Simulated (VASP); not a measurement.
# MgPd (Pm-3m) in VASP: a series of runs

The runs below take MgPd through relaxation of the atoms, with r2SCAN.

Program: VASP 6.6.1. These are calculated values, not measurements. Logs are shortened: lines on timing, memory, paths and dates and some standing lists are left out, and cuts for length are marked.

## Step 1: The cell of the first run

It takes space group Pm-3m (No. 221, cubic). The conventional cell has a = 3.093 Å, b = 3.093 Å, c = 3.093 Å, α = 90.00°, β = 90.00°, γ = 90.00°. Mg (site symmetry m-3m) has 8 Pd at 2.68 Å and 6 Mg at 3.09 Å within 3.5 Å. Pd (site symmetry m-3m) has 8 Mg at 2.68 Å and 6 Pd at 3.09 Å within 3.5 Å.

## Step 2: Relaxation of the atoms, r2SCAN

POSCAR

```
MgPd
1.0
    3.0931766000      0.0000000000      0.0000000000
    0.0000000000      3.0931766000      0.0000000000
    0.0000000000      0.0000000000      3.0931766000
Mg Pd
1 1
Direct
    0.0000000000      0.0000000000      0.0000000000
    0.5000000000      0.5000000000      0.5000000000
```

INCAR.step1

```
SYSTEM = MgPd
PREC = Accurate
ENCUT = 520
ISMEAR = -1
SIGMA = 0.1
LREAL = .FALSE.
LASPH = .TRUE.
NELM = 80
GGA = PE
ALGO = Normal
EDIFF = 1E-4
LWAVE = .TRUE.
LCHARG = .FALSE.
```

INCAR.step2

```
SYSTEM = MgPd
PREC = Accurate
ENCUT = 520
EDIFF = 1E-6
ISMEAR = -1
SIGMA = 0.1
LREAL = .FALSE.
LASPH = .TRUE.
NELM = 80
ALGO = Normal
ISIF = 2
LWAVE = .FALSE.
LCHARG = .FALSE.
METAGGA = R2SCAN
LMIXTAU = .TRUE.
IBRION = 2
NSW = 50
EDIFFG = -0.01
ISTART = 1
```

KPOINTS

```
regular mesh
0
G
  11 11 11
  0 0 0
```

Potentials or basis: VASP PAW PBE potentials, release 64 (Mg, Pd).

On the command line:

```bash
> cat potpaw_PBE.64/Mg/POTCAR potpaw_PBE.64/Pd/POTCAR > POTCAR
> cp INCAR.step1 INCAR
> mpirun -np 1 vasp_std > vasp.out
> cp INCAR.step2 INCAR
> mpirun -np 1 vasp_std > vasp.out
```

OUTCAR:

```text
SYSTEM = MgPd
   PREC = Accurate
   ENCUT = 520
   EDIFF = 1E-6
   ISMEAR = -1
   LREAL = .FALSE.
   LASPH = .TRUE.
   NELM = 80
   ISIF = 2
   METAGGA = R2SCAN
   IBRION = 2
   NSW = 50
   EDIFFG = -0.01
   ISTART = 1

 ion  position               nearest neighbor table
   1  0.000  0.000  0.000-   2 2.68   2 2.68   2 2.68   2 2.68   2 2.68   2 2.68   2 2.68   2 2.68

   2  0.500  0.500  0.500-   1 2.68   1 2.68   1 2.68   1 2.68   1 2.68   1 2.68   1 2.68   1 2.68

  LATTYP: Found a simple cubic cell.
 ALAT       =     3.0931766000

  Lattice vectors:

 A1 = (   3.0931766000,   0.0000000000,   0.0000000000)
 A2 = (   0.0000000000,   3.0931766000,   0.0000000000)
 A3 = (   0.0000000000,   0.0000000000,   3.0931766000)

Analysis of symmetry for initial positions (statically):
=====================================================================
 Subroutine PRICEL returns:
 Original cell was already a primitive cell.

 Routine SETGRP: Setting up the symmetry group for a
 simple cubic supercell.

 Subroutine GETGRP returns: Found 48 space group operations
 (whereof 48 operations were pure point group operations)
 out of a pool of 48 trial point group operations.

The static configuration has the point symmetry O_h .

Analysis of symmetry for dynamics (positions and initial velocities):
=====================================================================
 Subroutine PRICEL returns:
 Original cell was already a primitive cell.

 Routine SETGRP: Setting up the symmetry group for a
 simple cubic supercell.

 Subroutine GETGRP returns: Found 48 space group operations
 (whereof 48 operations were pure point group operations)
 out of a pool of 48 trial point group operations.

The dynamic configuration has the point symmetry O_h .

 Subroutine INISYM returns: Found 48 space group operations
 (whereof 48 operations are pure point group operations),
 and found     1 'primitive' translations

----------------------------------------------------------------------------------------

                                     Primitive cell

  volume of cell :      29.5947

  direct lattice vectors                    reciprocal lattice vectors
     3.093176600  0.000000000  0.000000000     0.323292243  0.000000000  0.000000000
     0.000000000  3.093176600  0.000000000     0.000000000  0.323292243  0.000000000
     0.000000000  0.000000000  3.093176600     0.000000000  0.000000000  0.323292243

  length of vectors
     3.093176600  3.093176600  3.093176600     0.323292243  0.323292243  0.323292243

  position of ions in fractional coordinates (direct lattice)
     0.000000000  0.000000000  0.000000000
     0.500000000  0.500000000  0.500000000

  ion indices of the primitive-cell ions
   primitive index   ion index
                 1           1
                 2           2

----------------------------------------------------------------------------------------

 KPOINTS: regular mesh

Automatic generation of k-mesh.
 Grid dimensions read from file:
 generate k-points for:   11   11   11

 Generating k-lattice:

  Cartesian coordinates                     Fractional coordinates (reciprocal lattice)
     0.029390204  0.000000000  0.000000000     0.090909091  0.000000000  0.000000000
     0.000000000  0.029390204  0.000000000     0.000000000  0.090909091  0.000000000
     0.000000000  0.000000000  0.029390204     0.000000000  0.000000000  0.090909091

  Length of vectors
     0.029390204  0.029390204  0.029390204

  Shift w.r.t. Gamma in fractional coordinates (k-lattice)
     0.000000000  0.000000000  0.000000000

 Subroutine IBZKPT returns following result:
 ===========================================

 Found     56 irreducible k-points:

 Following reciprocal coordinates:
            Coordinates               Weight
  0.000000  0.000000  0.000000      1.000000
  0.090909  0.000000  0.000000      6.000000
  0.181818  0.000000  0.000000      6.000000
  0.272727  0.000000  0.000000      6.000000
  0.363636  0.000000  0.000000      6.000000
  0.454545  0.000000  0.000000      6.000000
[... 16 lines left out ...]
  0.181818  0.090909  0.090909     24.000000
  0.272727  0.090909  0.090909     24.000000
 [... further k-points ...]
   k-points           NKPTS =     56   k-points in BZ     NKDIM =     56   number of bands    NBANDS=     10
   number of dos      NEDOS =    301   number of ions     NIONS =      2
   total plane-waves  NPLWV =  13824
   dimension x,y,z NGX =    24 NGY =   24 NGZ =   24
   dimension x,y,z NGXF=    48 NGYF=   48 NGZF=   48
   ions per type =               1   1
   NGX,Y,Z   is equivalent  to a cutoff of  12.90, 12.90, 12.90 a.u.
   NGXF,Y,Z  is equivalent  to a cutoff of  25.80, 25.80, 25.80 a.u.
 SYSTEM =  MgPd
   PREC   = accura    normal or accurate (medium, high low for compatibility)
   ISTART =      1    job   : 0-new  1-cont  2-samecut
   ICHARG =      0    charge: 1-file 2-atom 10-const
   ISPIN  =      1    spin polarized calculation?
   LNONCOLLINEAR =      F non collinear calculations
   LSORBIT =      F    spin-orbit coupling
   LASPH  =      T    aspherical Exc in radial PAW
   ENCUT  =  520.0 eV  38.22 Ry    6.18 a.u.   5.75  5.75  5.75*2*pi/ulx,y,z
   NELM   =     80;   NELMIN=  2; NELMDL=  0     # of ELM steps
   EDIFF  = 0.1E-05   stopping-criterion for ELM
   LREAL  =      F    real-space projection
   EDIFFG = -.1E-01   stopping-criterion for IOM
   NSW    =     50    number of steps for IOM
   IBRION =      2    ionic relax: 0-MD 1-quasi-New 2-CG
   NFREE  =      1    steps in history (QN), initial steepest desc. (CG)
   ISIF   =      2    stress and relaxation
   ISYM   =      2    0-nonsym 1-usesym 2-fastsym
   POTIM  = 0.5000    time-step for ionic-motion
   TEBEG  =    0.0;   TEEND  =   0.0 temperature during run
   PSTRESS=    0.0 pullay stress
   NELECT =      12.0000    total number of electrons
   NUPDOWN=      -1.0000    fix difference up-down
   EMIN   =  10.00;   EMAX   =-10.00  energy-range for DOS
   EFERMI =   0.00;   METHOD = LEGACY
   ISMEAR =    -1;   SIGMA  =   0.10  broadening in eV -4-tet -1-fermi 0-gaus
   EFERMI_NEDOS =   21; number of points for ismear=-14 and -15
   IALGO  =     38    algorithm
   IMIX   =      4    mixing-type and parameters
     AMIX     =   0.40;   BMIX     =  1.00
     AMIX_MAG =   1.60;   BMIX_MAG =  1.00
  volume/ion in A,a.u.               =      14.80        99.86
  Fermi-wavevector in a.u.,A,eV,Ry     =   1.211706  2.289792 19.976496  1.468231
  Thomas-Fermi vector in A             =   2.347213
   LORBIT       =      0    0 simple, 1 ext, 2 COOP (PROOUT), +10 PAW based schemes
   METAGGA = R2SCAN    functional components
   LHFCALC =     F    Hartree Fock is set to
   AEXX    =    0.0000 exact exchange contribution
   IVDW    =     0    specifies the selected vdW correction
   LEPSILON=     F    determine dielectric tensor
   LRPA    =     F    only Hartree local field effects (RPA)
 conjugate gradient relaxation of ions
 non-spin polarized calculation
  energy-cutoff  :      520.00
  volume of cell :       29.59
 maximum number of plane-waves:       812
 NGX is ok and might be reduce to    24
   NGX = 11   NGY = 11   NGZ = 11

 number of electron      12.0000003 magnetization

 Free energy of the ion-electron system (eV)
  ---------------------------------------------------
  ext. energy  EPLUGINS =         0.00000000
  ---------------------------------------------------
  free energy    TOTEN  =       -28.53240010 eV

  energy without entropy =      -28.50100117  energy(sigma->0) =      -28.51670063

 E-fermi :   7.5187     XC(G=0): -12.4180

 val. band max:        7.5000341337   @ k =   0.4545   0.1818   0.0909
 cond. band min:       7.5490419665   @ k =   0.4545   0.2727   0.0000
 fundamental gap:      0.0490078328
 Fermi energy:         7.5186616203

 k-point     1 :       0.0000    0.0000    0.0000
  band No.  band energies     occupation
      1      -0.9609      2.00000
      2       2.8089      2.00000
      3       2.8089      2.00000
      4       5.0955      2.00000
      5       5.0955      2.00000
      6       5.0955      2.00000
      7      15.2637      0.00000
      8      15.2637      0.00000
      9      15.2637      0.00000
     10      17.9925      0.00000

 k-point     2 :       0.0909    0.0000    0.0000
  band No.  band energies     occupation
      1      -0.8098      2.00000
      2       2.8414      2.00000
      3       2.8761      2.00000
      4       5.0164      2.00000
      5       5.0164      2.00000
      6       5.1044      2.00000
      7      14.0145      0.00000
      8      15.4699      0.00000
      9      15.4699      0.00000
     10      17.8660      0.00000

 k-point     3 :       0.1818    0.0000    0.0000
  band No.  band energies     occupation
      1      -0.3711      2.00000
      2       2.9300      2.00000
      3       3.0609      2.00000
      4       4.8136      2.00000
      5       4.8136      2.00000
      6       5.1281      2.00000
      7      12.0037      0.00000
      8      16.0462      0.00000
      9      16.0462      0.00000
     10      17.5241      0.00000

 k-point     4 :       0.2727    0.0000    0.0000
  band No.  band energies     occupation
      1       0.3044      2.00000
      2       3.0501      2.00000
      3       3.3138      2.00000
      4       4.5661      2.00000
      5       4.5661      2.00000
      6       5.1595      2.00000
      7      10.0518      0.00000
      8      16.8875      0.00000
      9      16.8875      0.00000
     10      17.0730      0.00000

 k-point     5 :       0.3636    0.0000    0.0000
  band No.  band energies     occupation
      1       1.0974      2.00000
      2       3.1648      2.00000
      3       3.5571      2.00000
      4       4.3539      2.00000
      5       4.3539      2.00000
      6       5.1886      2.00000
      7       8.3932      0.00032
      8      16.6575      0.00000
      9      17.8435      0.00000
     10      17.8435      0.00000

 k-point     6 :       0.4545    0.0000    0.0000
  band No.  band energies     occupation
      1       1.7242      2.00000
      2       3.2352      2.00000
      3       3.7044      2.00000
      4       4.2337      2.00000
      5       4.2337      2.00000
      6       5.2060      2.00000
      7       7.3359      1.72301
      8      16.4108      0.00000
      9      18.6241      0.00000
     10      18.6241      0.00000
[... 183 lines left out ...]
 k-point    21 :       0.4545    0.4545    0.0000
  band No.  band energies     occupation
      1       2.0439      2.00000
      2       3.1786      2.00000
      3       4.3526      2.00000
      4       4.3557      2.00000
      5       5.6789      2.00000
      6       6.6687      1.99959
      7       7.3657      1.64383
      8      10.7968      0.00000
      9      13.6599      0.00000
     10      22.2980      0.00000

 k-point    22 :       0.0909    0.0909    0.0909
  band No.  band energies     occupation
      1      -0.5106      2.00000
      2       2.9598      2.00000
      3       2.9598      2.00000
      4       4.9310      2.00000
      5       4.9483      2.00000
      6       4.9483      2.00000
      7      14.1372      0.00000
      8      14.1372      0.00000
      9      14.8915      0.00000
     10      19.4495      0.00000

 k-point    23 :       0.1818    0.0909    0.0909
  band No.  band energies     occupation
      1      -0.0791      2.00000
      2       3.0462      2.00000
      3       3.1503      2.00000
      4       4.7303      2.00000
      5       4.7370      2.00000
      6       4.9680      2.00000
      7      12.2721      0.00000
      8      14.5940      0.00000
      9      15.2608      0.00000
     10      19.1390      0.00000

 k-point    24 :       0.2727    0.0909    0.0909
  band No.  band energies     occupation
      1       0.5819      2.00000
      2       3.1658      2.00000
      3       3.3773      2.00000
      4       4.4623      2.00000
      5       4.5480      2.00000
      6       5.0004      2.00000
      7      10.3207      0.00000
      8      15.2025      0.00000
      9      16.0074      0.00000
     10      18.7077      0.00000

 [... further k-points ...]

------------------------ aborting loop because EDIFF is reached ----------------------------------------

  FORCE on cell =-STRESS in cart. coord.  units (eV):
  Direction    XX          YY          ZZ          XY          YZ          ZX
  --------------------------------------------------------------------------------------
  -------------------------------------------------------------------------------------
  Total        1.2768085      1.2768085      1.2768085      0.0000000      0.0000000     -0.0000000
  in kB       69.1229400     69.1229400     69.1229400      0.0000000      0.0000000     -0.0000000
  external PRESSURE =      69.1229400 kB  Pullay stress =       0.0000000 kB

 VOLUME and BASIS-vectors are now :
 -----------------------------------------------------------------------------
  energy-cutoff  :      520.00
  volume of cell :       29.59
      direct lattice vectors                 reciprocal lattice vectors
     3.093176600  0.000000000  0.000000000     0.323292243  0.000000000  0.000000000
     0.000000000  3.093176600  0.000000000     0.000000000  0.323292243  0.000000000
     0.000000000  0.000000000  3.093176600     0.000000000  0.000000000  0.323292243

 POSITION                                       TOTAL-FORCE (eV/Angst)
 -----------------------------------------------------------------------------------
      0.00000      0.00000      0.00000         0.000000      0.000000      0.000000
      1.54659      1.54659      1.54659         0.000000      0.000000      0.000000
 -----------------------------------------------------------------------------------
    total drift:                                0.000000     -0.000000     -0.000000

  FREE ENERGIE OF THE ION-ELECTRON SYSTEM (eV)
  ---------------------------------------------------
  free  energy   TOTEN  =       -28.5324001016 eV

  energy  without entropy=      -28.5010011668  energy(sigma->0) =      -28.51670063

 reached required accuracy - stopping structural energy minimisation
```

Wall time 68 s (1 thread of Intel Xeon 8259CL, shared host); peak memory 0.16 GiB.

What came out:

```yaml
Free_energy: -28.5324 eV
Pressure_after_relaxing: 6.9 GPa
Band_gap_on_the_k_mesh: zero (bands 6 and 7 overlap by 2.90 eV)
```

Final structure:
```
Mg Pd
1.0
     3.09318    0.00000    0.00000
     0.00000    3.09318    0.00000
     0.00000    0.00000    3.09318
Mg Pd
1 1
Direct
  0.00000 0.00000 0.00000
  0.50000 0.50000 0.50000
```

Caveat: the relaxation stopped at its first step, so nothing moved; the PAW data sets were made with another functional, which shifts forces and pressure a little.

(Part 1 of 2 ends here.)
